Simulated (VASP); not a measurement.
# LaCu2 (P6/mmm) in VASP: a series of runs

Runs on LaCu2. Level: r2SCAN. Tasks: single point.

Program: VASP 6.6.1. These are calculated values, not measurements. Logs are shortened: lines on timing, memory, paths and dates and some standing lists are left out, and cuts for length are marked.

### Step 1. The cell of the first run

It takes space group P6/mmm (No. 191, hexagonal). The conventional cell has a = 4.297 Å, b = 4.297 Å, c = 3.874 Å, α = 90.00°, β = 90.00°, γ = 120.00°. La (site symmetry 6/mmm) has 12 Cu at 3.15 Å and 2 La at 3.87 Å within 4.1 Å. Cu (site symmetry -6m2) has 3 Cu at 2.48 Å and 6 La at 3.15 Å within 3.3 Å.

### Step 2. Single point, r2SCAN

Input file POSCAR:

```
LaCu2
1.0
    4.2971148889      0.0000000000      0.0000000000
   -2.1485574445      3.7214106568      0.0000000000
    0.0000000000      0.0000000000      3.8742545320
La Cu
1 2
Direct
    0.0000000000      0.0000000000      0.0000000000
    0.3333333333      0.6666666667      0.5000000000
    0.6666666667      0.3333333333      0.5000000000
```

Input file INCAR.step1:

```
PREC = Accurate
ENCUT = 520
ISMEAR = -1
SIGMA = 0.1
LREAL = False
LASPH = True
NELM = 60
NBANDS = 24
GGA = PE
ALGO = Normal
EDIFF = 1E-4
LWAVE = True
LCHARG = False
```

Input file INCAR.step2:

```
PREC = Accurate
ENCUT = 520
EDIFF = 1E-6
ISMEAR = -1
SIGMA = 0.1
LREAL = False
LASPH = True
NELM = 60
ALGO = Normal
ISIF = 2
LWAVE = False
LCHARG = False
METAGGA = R2SCAN
LMIXTAU = True
NBANDS = 24
ISTART = 1
```

Input file KPOINTS:

```
regular mesh
0
Gamma
  8 8 8
```

Potentials or basis: VASP PAW PBE potentials, release 64 (La, Cu).

Command:

```sh
$ cat potpaw_PBE.64/La/POTCAR potpaw_PBE.64/Cu/POTCAR > POTCAR
$ cp INCAR.step1 INCAR
$ mpirun -np 1 vasp_std > vasp.out
$ cp INCAR.step2 INCAR
$ mpirun -np 1 vasp_std > vasp.out
```

OUTCAR:

```text
PREC = Accurate
   ENCUT = 520
   EDIFF = 1E-6
   ISMEAR = -1
   LREAL = False
   LASPH = True
   NELM = 60
   ISIF = 2
   METAGGA = R2SCAN
   ISTART = 1

 ion  position               nearest neighbor table
   1  0.000  0.000  0.000-   2 3.15   3 3.15   2 3.15   3 3.15   3 3.15   3 3.15   2 3.15   2 3.15
                             3 3.15   3 3.15   2 3.15   2 3.15
   2  0.333  0.667  0.500-   3 2.48   3 2.48   3 2.48   1 3.15   1 3.15   1 3.15   1 3.15   1 3.15
                             1 3.15
   3  0.667  0.333  0.500-   2 2.48   2 2.48   2 2.48   1 3.15   1 3.15   1 3.15   1 3.15   1 3.15
                             1 3.15

  LATTYP: Found a hexagonal cell.
 ALAT       =     4.2971148889
 C/A-ratio  =     0.9015943563

  Lattice vectors:

 A1 = (   4.2971148889,   0.0000000000,   0.0000000000)
 A2 = (  -2.1485574445,   3.7214106568,   0.0000000000)
 A3 = (   0.0000000000,   0.0000000000,   3.8742545320)

Analysis of symmetry for initial positions (statically):
=====================================================================
 Subroutine PRICEL returns:
 Original cell was already a primitive cell.

 Routine SETGRP: Setting up the symmetry group for a
 hexagonal supercell.

 Subroutine GETGRP returns: Found 24 space group operations
 (whereof 24 operations were pure point group operations)
 out of a pool of 24 trial point group operations.

The static configuration has the point symmetry D_6h.

Analysis of symmetry for dynamics (positions and initial velocities):
=====================================================================
 Subroutine PRICEL returns:
 Original cell was already a primitive cell.

 Routine SETGRP: Setting up the symmetry group for a
 hexagonal supercell.

 Subroutine GETGRP returns: Found 24 space group operations
 (whereof 24 operations were pure point group operations)
 out of a pool of 24 trial point group operations.

The dynamic configuration has the point symmetry D_6h.

 Subroutine INISYM returns: Found 24 space group operations
 (whereof 24 operations are pure point group operations),
 and found     1 'primitive' translations

----------------------------------------------------------------------------------------

                                     Primitive cell

  volume of cell :      61.9545

  direct lattice vectors                    reciprocal lattice vectors
     4.297114889  0.000000000  0.000000000     0.232714281  0.134357653  0.000000000
    -2.148557445  3.721410657  0.000000000     0.000000000  0.268715305  0.000000000
     0.000000000  0.000000000  3.874254532     0.000000000  0.000000000  0.258114172

  length of vectors
     4.297114889  4.297114889  3.874254532     0.268715305  0.268715305  0.258114172

  position of ions in fractional coordinates (direct lattice)
     0.000000000  0.000000000  0.000000000
     0.333333333  0.666666667  0.500000000
     0.666666667  0.333333333  0.500000000

  ion indices of the primitive-cell ions
   primitive index   ion index
                 1           1
                 2           2
                 3           3

----------------------------------------------------------------------------------------

 KPOINTS: regular mesh

Automatic generation of k-mesh.
 Grid dimensions read from file:
 generate k-points for:    8    8    8

 Generating k-lattice:

  Cartesian coordinates                     Fractional coordinates (reciprocal lattice)
     0.029089285  0.016794707  0.000000000     0.125000000  0.000000000  0.000000000
     0.000000000  0.033589413  0.000000000     0.000000000  0.125000000  0.000000000
     0.000000000  0.000000000  0.032264271     0.000000000  0.000000000  0.125000000

  Length of vectors
     0.033589413  0.033589413  0.032264271

  Shift w.r.t. Gamma in fractional coordinates (k-lattice)
     0.000000000  0.000000000  0.000000000

 Subroutine IBZKPT returns following result:
 ===========================================

 Found     50 irreducible k-points:

 Following reciprocal coordinates:
            Coordinates               Weight
  0.000000  0.000000  0.000000      1.000000
  0.125000 -0.000000  0.000000      6.000000
  0.250000 -0.000000  0.000000      6.000000
  0.375000 -0.000000  0.000000      6.000000
  0.500000 -0.000000  0.000000      3.000000
  0.125000  0.125000  0.000000      6.000000
[... 16 lines left out ...]
  0.250000 -0.000000  0.250000     12.000000
  0.375000 -0.000000  0.250000     12.000000
 [... further k-points ...]
   k-points           NKPTS =     50   k-points in BZ     NKDIM =     50   number of bands    NBANDS=     24
   number of dos      NEDOS =    301   number of ions     NIONS =      3
   total plane-waves  NPLWV =  30720
   dimension x,y,z NGX =    32 NGY =   32 NGZ =   30
   dimension x,y,z NGXF=    64 NGYF=   64 NGZF=   60
   ions per type =               1   2
   NGX,Y,Z   is equivalent  to a cutoff of  12.38, 12.38, 12.87 a.u.
   NGXF,Y,Z  is equivalent  to a cutoff of  24.76, 24.76, 25.75 a.u.
 SYSTEM =  unknown system
   PREC   = accura    normal or accurate (medium, high low for compatibility)
   ISTART =      1    job   : 0-new  1-cont  2-samecut
   ICHARG =      0    charge: 1-file 2-atom 10-const
   ISPIN  =      1    spin polarized calculation?
   LNONCOLLINEAR =      F non collinear calculations
   LSORBIT =      F    spin-orbit coupling
   LASPH  =      T    aspherical Exc in radial PAW
   ENCUT  =  520.0 eV  38.22 Ry    6.18 a.u.   7.99  7.99  7.20*2*pi/ulx,y,z
   NELM   =     60;   NELMIN=  2; NELMDL=  0     # of ELM steps
   EDIFF  = 0.1E-05   stopping-criterion for ELM
   LREAL  =      F    real-space projection
   EDIFFG = 0.1E-04   stopping-criterion for IOM
   NSW    =      0    number of steps for IOM
   IBRION =     -1    ionic relax: 0-MD 1-quasi-New 2-CG
   NFREE  =      0    steps in history (QN), initial steepest desc. (CG)
   ISIF   =      2    stress and relaxation
   ISYM   =      2    0-nonsym 1-usesym 2-fastsym
   POTIM  = 0.5000    time-step for ionic-motion
   TEBEG  =    0.0;   TEEND  =   0.0 temperature during run
   PSTRESS=    0.0 pullay stress
   NELECT =      33.0000    total number of electrons
   NUPDOWN=      -1.0000    fix difference up-down
   EMIN   =  10.00;   EMAX   =-10.00  energy-range for DOS
   EFERMI =   0.00;   METHOD = LEGACY
   ISMEAR =    -1;   SIGMA  =   0.10  broadening in eV -4-tet -1-fermi 0-gaus
   EFERMI_NEDOS =   21; number of points for ismear=-14 and -15
   IALGO  =     38    algorithm
   IMIX   =      4    mixing-type and parameters
     AMIX     =   0.40;   BMIX     =  1.00
     AMIX_MAG =   1.60;   BMIX_MAG =  1.00
  volume/ion in A,a.u.               =      20.65       139.36
  Fermi-wavevector in a.u.,A,eV,Ry     =   1.327054  2.507768 23.960841  1.761072
  Thomas-Fermi vector in A             =   2.456395
   LORBIT       =      0    0 simple, 1 ext, 2 COOP (PROOUT), +10 PAW based schemes
   METAGGA = R2SCAN    functional components
   LHFCALC =     F    Hartree Fock is set to
   AEXX    =    0.0000 exact exchange contribution
   IVDW    =     0    specifies the selected vdW correction
   LEPSILON=     F    determine dielectric tensor
   LRPA    =     F    only Hartree local field effects (RPA)
 non-spin polarized calculation
  energy-cutoff  :      520.00
  volume of cell :       61.95
 maximum number of plane-waves:      1680
 NGX is ok and might be reduce to    32
   NGX = 15   NGY = 15   NGZ = 15

 number of electron      32.9999983 magnetization

 Free energy of the ion-electron system (eV)
  ---------------------------------------------------
  ext. energy  EPLUGINS =         0.00000000
  ---------------------------------------------------
  free energy    TOTEN  =       -52.02716002 eV

  energy without entropy =      -51.96316456  energy(sigma->0) =      -51.99516229

 E-fermi :   7.6446     XC(G=0): -11.4353

 val. band max:        7.6372840724   @ k =   0.1250  -0.0000   0.1250
 cond. band min:       7.6831553524   @ k =   0.2500  -0.0000   0.3750
 fundamental gap:      0.0458712800
 Fermi energy:         7.6445740893

 k-point     1 :       0.0000    0.0000    0.0000
  band No.  band energies     occupation
      1     -26.2968      2.00000
      2      -9.4514      2.00000
      3      -9.4514      2.00000
      4      -9.3507      2.00000
      5       0.8998      2.00000
      6       3.5456      2.00000
[... 16 lines left out ...]
     23      10.1639      0.00000
     24      10.1639      0.00000

 k-point     2 :       0.1250   -0.0000    0.0000
  band No.  band energies     occupation
      1     -26.2925      2.00000
      2      -9.5148      2.00000
      3      -9.4639      2.00000
      4      -9.3451      2.00000
      5       1.1472      2.00000
      6       3.6263      2.00000
[... 16 lines left out ...]
     23      10.1358      0.00000
     24      10.1685      0.00000

 k-point     3 :       0.2500   -0.0000    0.0000
  band No.  band energies     occupation
      1     -26.2820      2.00000
      2      -9.6625      2.00000
      3      -9.4940      2.00000
      4      -9.3315      2.00000
      5       1.8206      2.00000
      6       3.6967      2.00000
[... 16 lines left out ...]
     23      10.0615      0.00000
     24      10.1800      0.00000

 k-point     4 :       0.3750   -0.0000    0.0000
  band No.  band energies     occupation
      1     -26.2714      2.00000
      2      -9.8031      2.00000
      3      -9.5238      2.00000
      4      -9.3179      2.00000
      5       2.7247      2.00000
      6       3.4536      2.00000
[... 16 lines left out ...]
     23      10.1151      0.00000
     24      10.1917      0.00000

 k-point     5 :       0.5000   -0.0000    0.0000
  band No.  band energies     occupation
      1     -26.2671      2.00000
      2      -9.8596      2.00000
      3      -9.5360      2.00000
      4      -9.3122      2.00000
      5       3.2414      2.00000
      6       3.5346      2.00000
[... 451 lines left out ...]
 k-point    22 :       0.1250   -0.0000    0.2500
  band No.  band energies     occupation
      1     -26.2674      2.00000
      2      -9.6961      2.00000
      3      -9.4720      2.00000
      4      -9.4277      2.00000
      5       1.9175      2.00000
      6       3.8647      2.00000
[... 16 lines left out ...]
     23      10.1363      0.00000
     24      10.1538      0.00000

 k-point    23 :       0.2500   -0.0000    0.2500
  band No.  band energies     occupation
      1     -26.2575      2.00000
      2      -9.6731      2.00000
      3      -9.6023      2.00000
      4      -9.4585      2.00000
      5       2.2933      2.00000
      6       3.7945      2.00000
[... 16 lines left out ...]
     23      10.1252      0.00000
     24      10.1590      0.00000

 k-point    24 :       0.3750   -0.0000    0.2500
  band No.  band energies     occupation
      1     -26.2476      2.00000
      2      -9.7427      2.00000
      3      -9.6349      2.00000
      4      -9.4889      2.00000
      5       2.7462      2.00000
      6       3.6413      2.00000
[... 16 lines left out ...]
     23      10.1340      0.00000
     24      10.1921      0.00000

 [... further k-points ...]

------------------------ aborting loop because EDIFF is reached ----------------------------------------

  FORCE on cell =-STRESS in cart. coord.  units (eV):
  Direction    XX          YY          ZZ          XY          YZ          ZX
  --------------------------------------------------------------------------------------
  -------------------------------------------------------------------------------------
  Total        0.0518407      0.0518407      0.0052033     -0.0000000      0.0000000     -0.0000000
  in kB        1.3406286      1.3406286      0.1345607     -0.0000000      0.0000000     -0.0000000
  external PRESSURE =       0.9386059 kB  Pullay stress =       0.0000000 kB

 VOLUME and BASIS-vectors are now :
 -----------------------------------------------------------------------------
  energy-cutoff  :      520.00
  volume of cell :       61.95
      direct lattice vectors                 reciprocal lattice vectors
     4.297114889  0.000000000  0.000000000     0.232714281  0.134357653  0.000000000
    -2.148557445  3.721410657  0.000000000     0.000000000  0.268715305  0.000000000
     0.000000000  0.000000000  3.874254532     0.000000000  0.000000000  0.258114172

 POSITION                                       TOTAL-FORCE (eV/Angst)
 -----------------------------------------------------------------------------------
      0.00000      0.00000      0.00000         0.000000      0.000000      0.000000
     -0.00000      2.48094      1.93713        -0.000000     -0.000000     -0.000000
      2.14856      1.24047      1.93713         0.000000      0.000000      0.000000
 -----------------------------------------------------------------------------------
    total drift:                                0.000000     -0.000000      0.000000

  FREE ENERGIE OF THE ION-ELECTRON SYSTEM (eV)
  ---------------------------------------------------
  free  energy   TOTEN  =       -52.0271600192 eV

  energy  without entropy=      -51.9631645650  energy(sigma->0) =      -51.99516229
```

Wall time 7.4 min (1 thread of Oxide Virtual Turin-like, shared host); peak memory 0.21 GiB.

What came out:

```
Free energy            : -52.0272 eV
Pressure               : 0.1 GPa
Band gap on the k mesh : zero (an odd number of electrons rules out a gap without spin polarisation)
```

Caveat: the PAW data sets were made with another functional, which shifts forces and pressure a little; spin-orbit coupling is left out, which moves the levels of the heavy elements.

[end of part 1 of 2]

The gap in the log of VASP goes by the Fermi energy; the results here count the filled bands.